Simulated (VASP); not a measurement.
# NaLi11Ag4 (a cell with a defect) in VASP: single point with r2SCAN

Aim: the single point of NaLi11Ag4 (a cell with a defect) with r2SCAN.

Everything below comes from runs of VASP 6.6.1. Logs are shortened: lines on timing, memory, paths and dates and some standing lists are left out, and cuts for length are marked.

### 1 The cell of the first run

The cell holds a defect, 16 atoms: a = 9.456 Å, b = 9.456 Å, c = 4.728 Å, α = 127.02°, β = 127.02°, γ = 78.23°.

### 2 Single point, r2SCAN

Input file POSCAR:

```
NaLi11Ag4
1.0
   -4.2182500000      4.2182500000      7.3371680000
    4.2182500000     -4.2182500000      7.3371680000
    2.1091250000      2.1091250000     -3.6685840000
Na Li Ag
1 11 4
Direct
    0.1240642058      0.3759357942      0.5000000000
    0.3807826470      0.1192173530      0.5000000000
    0.2623553013      0.2376446987      0.0000000000
    0.1250651269      0.8765264714      0.5023467709
    0.3792519907      0.6287350336      0.5170246074
    0.2546156603      0.7633625032      0.0192831513
    0.6234735286      0.3749348731      0.4976532291
    0.8712649664      0.1207480093      0.4829753926
    0.7366374968      0.2453843397     -0.0192831513
    0.6258329704      0.8741670296      0.5000000000
    0.8694632211      0.6305367789      0.5000000000
    0.7488927931      0.7511072069      0.0000000000
   -0.0022970574     -0.0166811254     -0.0195795144
   -0.0171698552      0.5171698552      0.0000000000
    0.5010858787     -0.0010858787      0.0000000000
    0.5166811254      0.5022970574      0.0195795144
```

Input file INCAR.step1:

```
SYSTEM = NaLi11Ag4
PREC = Accurate
ENCUT = 720
ISMEAR = 1
SIGMA = 0.05
LREAL = .False.
LASPH = .True.
NELM = 120
NBANDS = 56
GGA = PE
ALGO = Normal
EDIFF = 1E-5
LWAVE = .True.
LCHARG = .False.
GGA_COMPAT = .False.
```

Input file INCAR.step2:

```
SYSTEM = NaLi11Ag4
PREC = Accurate
ENCUT = 720
EDIFF = 1E-6
ISMEAR = 1
SIGMA = 0.05
LREAL = .False.
LASPH = .True.
NELM = 120
ALGO = Normal
ISIF = 2
LWAVE = .False.
LCHARG = .False.
METAGGA = R2SCAN
LMIXTAU = .True.
NBANDS = 56
ISTART = 1
GGA_COMPAT = .False.
```

Input file KPOINTS:

```
regular mesh
0
Gamma
  2 2 4
  0 0 0
```

Potentials or basis: VASP PAW PBE potentials, release 64 (Na_pv, Li_sv, Ag).

The run is started by

```bash
$ cat potpaw_PBE.64/Na_pv/POTCAR potpaw_PBE.64/Li_sv/POTCAR potpaw_PBE.64/Ag/POTCAR > POTCAR
$ cp INCAR.step1 INCAR
$ mpirun -np 1 vasp_std > vasp.out
$ cp INCAR.step2 INCAR
$ mpirun -np 1 vasp_std > vasp.out
```

OUTCAR:

```text
SYSTEM = NaLi11Ag4
   PREC = Accurate
   ENCUT = 720
   EDIFF = 1E-6
   ISMEAR = 1
   LREAL = .False.
   LASPH = .True.
   NELM = 120
   ISIF = 2
   METAGGA = R2SCAN
   ISTART = 1

 ion  position               nearest neighbor table
   1  0.124  0.376  0.500-  14 2.90  14 2.90  13 2.92  16 2.92
   2  0.381  0.119  0.500-  15 2.77  15 2.77  13 2.86  16 2.86
   3  0.262  0.238  0.000-  15 2.85  16 3.04  13 3.04
   4  0.125  0.877  0.502-  14 2.70  13 2.74  13 2.76  15 2.80
   5  0.379  0.629  0.517-  15 2.77  16 2.80  16 2.88  14 2.94
   6  0.255  0.763  0.019-  13 2.85  15 2.93  14 3.04
   7  0.623  0.375  0.498-  14 2.70  16 2.74  16 2.76  15 2.80
   8  0.871  0.121  0.483-  15 2.77  13 2.80  13 2.88  14 2.94
   9  0.737  0.245  0.981-  16 2.85  15 2.93  14 3.04
  10  0.626  0.874  0.500-  13 2.76  16 2.76  15 2.79  15 2.79
  11  0.869  0.631  0.500-  13 2.64  16 2.64  14 2.72  14 2.72
  12  0.749  0.751  0.000-  14 2.79  13 2.93  16 2.93  15 2.96
  13  0.998  0.983  0.980-  11 2.64   4 2.74   4 2.76  10 2.76   8 2.80   6 2.85   2 2.86   8 2.88
                             1 2.92  12 2.93   3 3.04
  14  0.983  0.517  0.000-   4 2.70   7 2.70  11 2.72  11 2.72  12 2.79   1 2.90   1 2.90   8 2.94
                             5 2.94   9 3.04   6 3.04
  15  0.501  0.999  0.000-   5 2.77   8 2.77   2 2.77   2 2.77  10 2.79  10 2.79   4 2.80   7 2.80
                             3 2.85   6 2.93   9 2.93  12 2.96
  16  0.517  0.502  0.020-  11 2.64   7 2.74   7 2.76  10 2.76   5 2.80   9 2.85   2 2.86   5 2.88
                             1 2.92  12 2.93   3 3.04

  Warning from LATTYP: Got some problem with cell dimensions!
  Tried to take original basis but could not verify dimensions!
  LATTYP: Found a base centered monoclinic cell.
 ALAT       =     9.4562836456
 B/A-ratio  =     1.2617020773
 C/A-ratio  =     0.5000000000
 COS(beta)  =    -0.2040539341

  Lattice vectors:

 A1 = (  -2.1091250000,   6.3273750000,   3.6685840000)
 A2 = (   6.3273750000,  -2.1091250000,   3.6685840000)
 A3 = (   2.1091250000,   2.1091250000,  -3.6685840000)

Analysis of symmetry for initial positions (statically):
=====================================================================
 Subroutine PRICEL returns:
 Original cell was already a primitive cell.

 Routine SETGRP: Setting up the symmetry group for a
 base centered monoclinic supercell.

 Subroutine GETGRP returns: Found  2 space group operations
 (whereof  1 operations were pure point group operations)
 out of a pool of  4 trial point group operations.

The static configuration has the point symmetry C_1 .
 The point group associated with its full space group is C_2 .

Analysis of symmetry for dynamics (positions and initial velocities):
=====================================================================
 Subroutine PRICEL returns:
 Original cell was already a primitive cell.

 Routine SETGRP: Setting up the symmetry group for a
 base centered monoclinic supercell.

 Subroutine GETGRP returns: Found  2 space group operations
 (whereof  1 operations were pure point group operations)
 out of a pool of  4 trial point group operations.

The dynamic configuration has the point symmetry C_1 .
 The point group associated with its full space group is C_2 .

 Subroutine INISYM returns: Found  2 space group operations
 (whereof  1 operations are pure point group operations),
 and found     1 'primitive' translations

----------------------------------------------------------------------------------------

                                     Primitive cell

  volume of cell :     261.1098

  direct lattice vectors                    reciprocal lattice vectors
    -4.218250000  4.218250000  7.337168000     0.000000000  0.118532567  0.068146184
     4.218250000 -4.218250000  7.337168000     0.118532567  0.000000000  0.068146184
     2.109125000  2.109125000 -3.668584000     0.237065134  0.237065134  0.000000000

  length of vectors
     9.456283646  9.456283646  4.728141823     0.136725534  0.136725534  0.335260727

[... 64 lines left out ...]
|           WW  WW  A    A  R   R   N   NN  II  N   NN  G    G                |
|           W    W  A    A  R    R  N    N  II  N    N   GGGG   !!!           |
|                                                                             |
|     Your reciprocal lattice and k-lattice belong to different lattice       |
|     classes:                                                                |
|                                                                             |
|        The reciprocal lattice is base-centered monoclinic,                  |
|        whereas your k-lattice is body-centered tetragonal.                  |
|                                                                             |
|     Results are often still useful ...                                      |
|                                                                             |
 -----------------------------------------------------------------------------

 Subroutine IBZKPT returns following result:
 ===========================================

 Found      9 irreducible k-points:

 Following reciprocal coordinates:
            Coordinates               Weight
  0.000000  0.000000  0.000000      1.000000
  0.500000  0.000000  0.000000      2.000000
  0.500000  0.500000  0.000000      1.000000
  0.000000  0.000000  0.250000      2.000000
  0.500000  0.000000  0.250000      4.000000
  0.500000  0.500000  0.250000      2.000000
  0.000000  0.000000  0.500000      1.000000
  0.500000 -0.000000  0.500000      2.000000
  0.500000  0.500000  0.500000      1.000000
   k-points           NKPTS =      9   k-points in BZ     NKDIM =      9   number of bands    NBANDS=     56
   number of dos      NEDOS =    301   number of ions     NIONS =     16
   total plane-waves  NPLWV = 296352
   dimension x,y,z NGX =    84 NGY =   84 NGZ =   42
   dimension x,y,z NGXF=   168 NGYF=  168 NGZF=   84
   ions per type =               1  11   4
   NGX,Y,Z   is equivalent  to a cutoff of  14.77, 14.77, 14.77 a.u.
   NGXF,Y,Z  is equivalent  to a cutoff of  29.54, 29.54, 29.54 a.u.
 SYSTEM =  NaLi11Ag4
   PREC   = accura    normal or accurate (medium, high low for compatibility)
   ISTART =      1    job   : 0-new  1-cont  2-samecut
   ICHARG =      0    charge: 1-file 2-atom 10-const
   ISPIN  =      1    spin polarized calculation?
   LNONCOLLINEAR =      F non collinear calculations
   LSORBIT =      F    spin-orbit coupling
   LASPH  =      T    aspherical Exc in radial PAW
   ENCUT  =  720.0 eV  52.92 Ry    7.27 a.u.  20.69 20.69 10.34*2*pi/ulx,y,z
   NELM   =    120;   NELMIN=  2; NELMDL=  0     # of ELM steps
   EDIFF  = 0.1E-05   stopping-criterion for ELM
   LREAL  =      F    real-space projection
   EDIFFG = 0.1E-04   stopping-criterion for IOM
   NSW    =      0    number of steps for IOM
   IBRION =     -1    ionic relax: 0-MD 1-quasi-New 2-CG
   NFREE  =      0    steps in history (QN), initial steepest desc. (CG)
   ISIF   =      2    stress and relaxation
   ISYM   =      2    0-nonsym 1-usesym 2-fastsym
   POTIM  = 0.5000    time-step for ionic-motion
   TEBEG  =    0.0;   TEEND  =   0.0 temperature during run
   PSTRESS=    0.0 pullay stress
   NELECT =      84.0000    total number of electrons
   NUPDOWN=      -1.0000    fix difference up-down
   EMIN   =  10.00;   EMAX   =-10.00  energy-range for DOS
   EFERMI =   0.00;   METHOD = LEGACY
   ISMEAR =     1;   SIGMA  =   0.05  broadening in eV -4-tet -1-fermi 0-gaus
   EFERMI_NEDOS =   21; number of points for ismear=-14 and -15
   IALGO  =     38    algorithm
   IMIX   =      4    mixing-type and parameters
     AMIX     =   0.40;   BMIX     =  1.00
     AMIX_MAG =   1.60;   BMIX_MAG =  1.00
  volume/ion in A,a.u.               =      16.32       110.13
  Fermi-wavevector in a.u.,A,eV,Ry     =   1.121744  2.119788 17.120326  1.258308
  Thomas-Fermi vector in A             =   2.258399
   LORBIT       =      0    0 simple, 1 ext, 2 COOP (PROOUT), +10 PAW based schemes
   METAGGA = R2SCAN    functional components
   LHFCALC =     F    Hartree Fock is set to
   AEXX    =    0.0000 exact exchange contribution
   IVDW    =     0    specifies the selected vdW correction
   LEPSILON=     F    determine dielectric tensor
   LRPA    =     F    only Hartree local field effects (RPA)
 non-spin polarized calculation
 Methfessel and Paxton  Order N= 1 SIGMA  =   0.05
  energy-cutoff  :      720.00
  volume of cell :      261.11
 maximum number of plane-waves:     11483
 NGX is ok and might be reduce to    84
   NGX = 41   NGY = 41   NGZ = 21

 number of electron      84.0000018 magnetization

 Free energy of the ion-electron system (eV)
  ---------------------------------------------------
  ext. energy  EPLUGINS =         0.00000000
  ---------------------------------------------------
  free energy    TOTEN  =      -116.38570489 eV

  energy without entropy =     -116.38564996  energy(sigma->0) =     -116.38568658

 E-fermi :   3.2555     XC(G=0):  -9.5545

 val. band max:        3.2541314022   @ k =   0.5000  -0.0000   0.5000
 cond. band min:       3.2792106836   @ k =   0.5000   0.5000   0.5000
 fundamental gap:      0.0250792815
 Fermi energy:         3.2554965727

 k-point     1 :       0.0000    0.0000    0.0000
  band No.  band energies     occupation
      1     -44.9068      2.00000
      2     -44.6559      2.00000
      3     -44.6553      2.00000
      4     -44.4399      2.00000
      5     -44.4382      2.00000
      6     -44.4063      2.00000
[... 502 lines left out ...]
     53       9.2233      0.00000
     54       9.3211      0.00000
 [bands above 54 left out]

------------------------ aborting loop because EDIFF is reached ----------------------------------------

  FORCE on cell =-STRESS in cart. coord.  units (eV):
  Direction    XX          YY          ZZ          XY          YZ          ZX
  --------------------------------------------------------------------------------------
  -------------------------------------------------------------------------------------
  Total        2.3351285      2.3351285      4.0237340      0.0312621      0.1366939      0.1366910
  in kB       14.3284191     14.3284191     24.6897536      0.1918251      0.8387581      0.8387401
  external PRESSURE =      17.7821972 kB  Pullay stress =       0.0000000 kB

 VOLUME and BASIS-vectors are now :
 -----------------------------------------------------------------------------
  energy-cutoff  :      720.00
  volume of cell :      261.11
      direct lattice vectors                 reciprocal lattice vectors
    -4.218250000  4.218250000  7.337168000     0.000000000  0.118532567  0.068146184
     4.218250000 -4.218250000  7.337168000     0.118532567  0.000000000  0.068146184
     2.109125000  2.109125000 -3.668584000     0.237065134  0.237065134  0.000000000

 POSITION                                       TOTAL-FORCE (eV/Angst)
 -----------------------------------------------------------------------------------
      2.11702     -0.00789      1.83429        -0.007082      0.007082     -0.000000
     -0.04879      2.15791      1.83429        -0.018284      0.018284      0.000000
     -0.10424      0.10424      3.66858        -0.028646      0.028646      0.000000
      4.22936     -2.11034      5.50594        -0.002011      0.017034     -0.007877
      2.14285      0.03809      5.49902         0.010130     -0.020924     -0.008757
      2.18669     -2.10535      7.39833         0.005158     -0.008415      0.036442
[... 8 lines left out ...]
      2.09996     -2.09996     11.00575         0.002023     -0.002023     -0.000000
     -0.01938      0.10197      7.40459        -0.018921     -0.001044     -0.027126
 -----------------------------------------------------------------------------------
    total drift:                                0.055817     -0.055817      0.000000

  FREE ENERGIE OF THE ION-ELECTRON SYSTEM (eV)
  ---------------------------------------------------
  free  energy   TOTEN  =      -116.3857048924 eV

  energy  without entropy=     -116.3856499552  energy(sigma->0) =     -116.38568658
```

Run time: 37 min. Hardware: 1 thread of Intel Xeon Platinum 8259CL at 2.50GHz (Skylake/Cascade Lake), shared host; peak memory 0.8 GiB.

Results:

| Item | Value |
| --- | --- |
| Free energy | -116.3857 eV |
| Pressure | 1.8 GPa |
| Largest force | 0.041 eV/Å |
| Band gap on the k mesh | zero (bands 42 and 43 overlap by 0.82 eV) |

Forces in eV/Å, atoms in the order of the input:
```
Na  -0.007  0.007  0.000
Li  -0.018  0.018  0.000
Li  -0.029  0.029  0.000
Li  -0.002  0.017 -0.008
Li   0.010 -0.021 -0.009
Li   0.005 -0.008  0.036
Li  -0.017  0.002  0.008
Li   0.021 -0.010  0.009
Li   0.008 -0.005 -0.036
Li   0.000  0.000  0.000
Li   0.017 -0.017  0.000
Li   0.022 -0.022  0.000
Ag   0.001  0.019  0.027
Ag   0.006 -0.006  0.000
Ag   0.002 -0.002  0.000
Ag  -0.019 -0.001 -0.027
```

Caveat: the k points lie up to 0.43 Å⁻¹ apart, too coarse for converged energies and pressures of a metal; the PAW data sets were made with another functional, which shifts forces and pressure a little.

The gap in the log of VASP goes by the Fermi energy; the results here count the filled bands.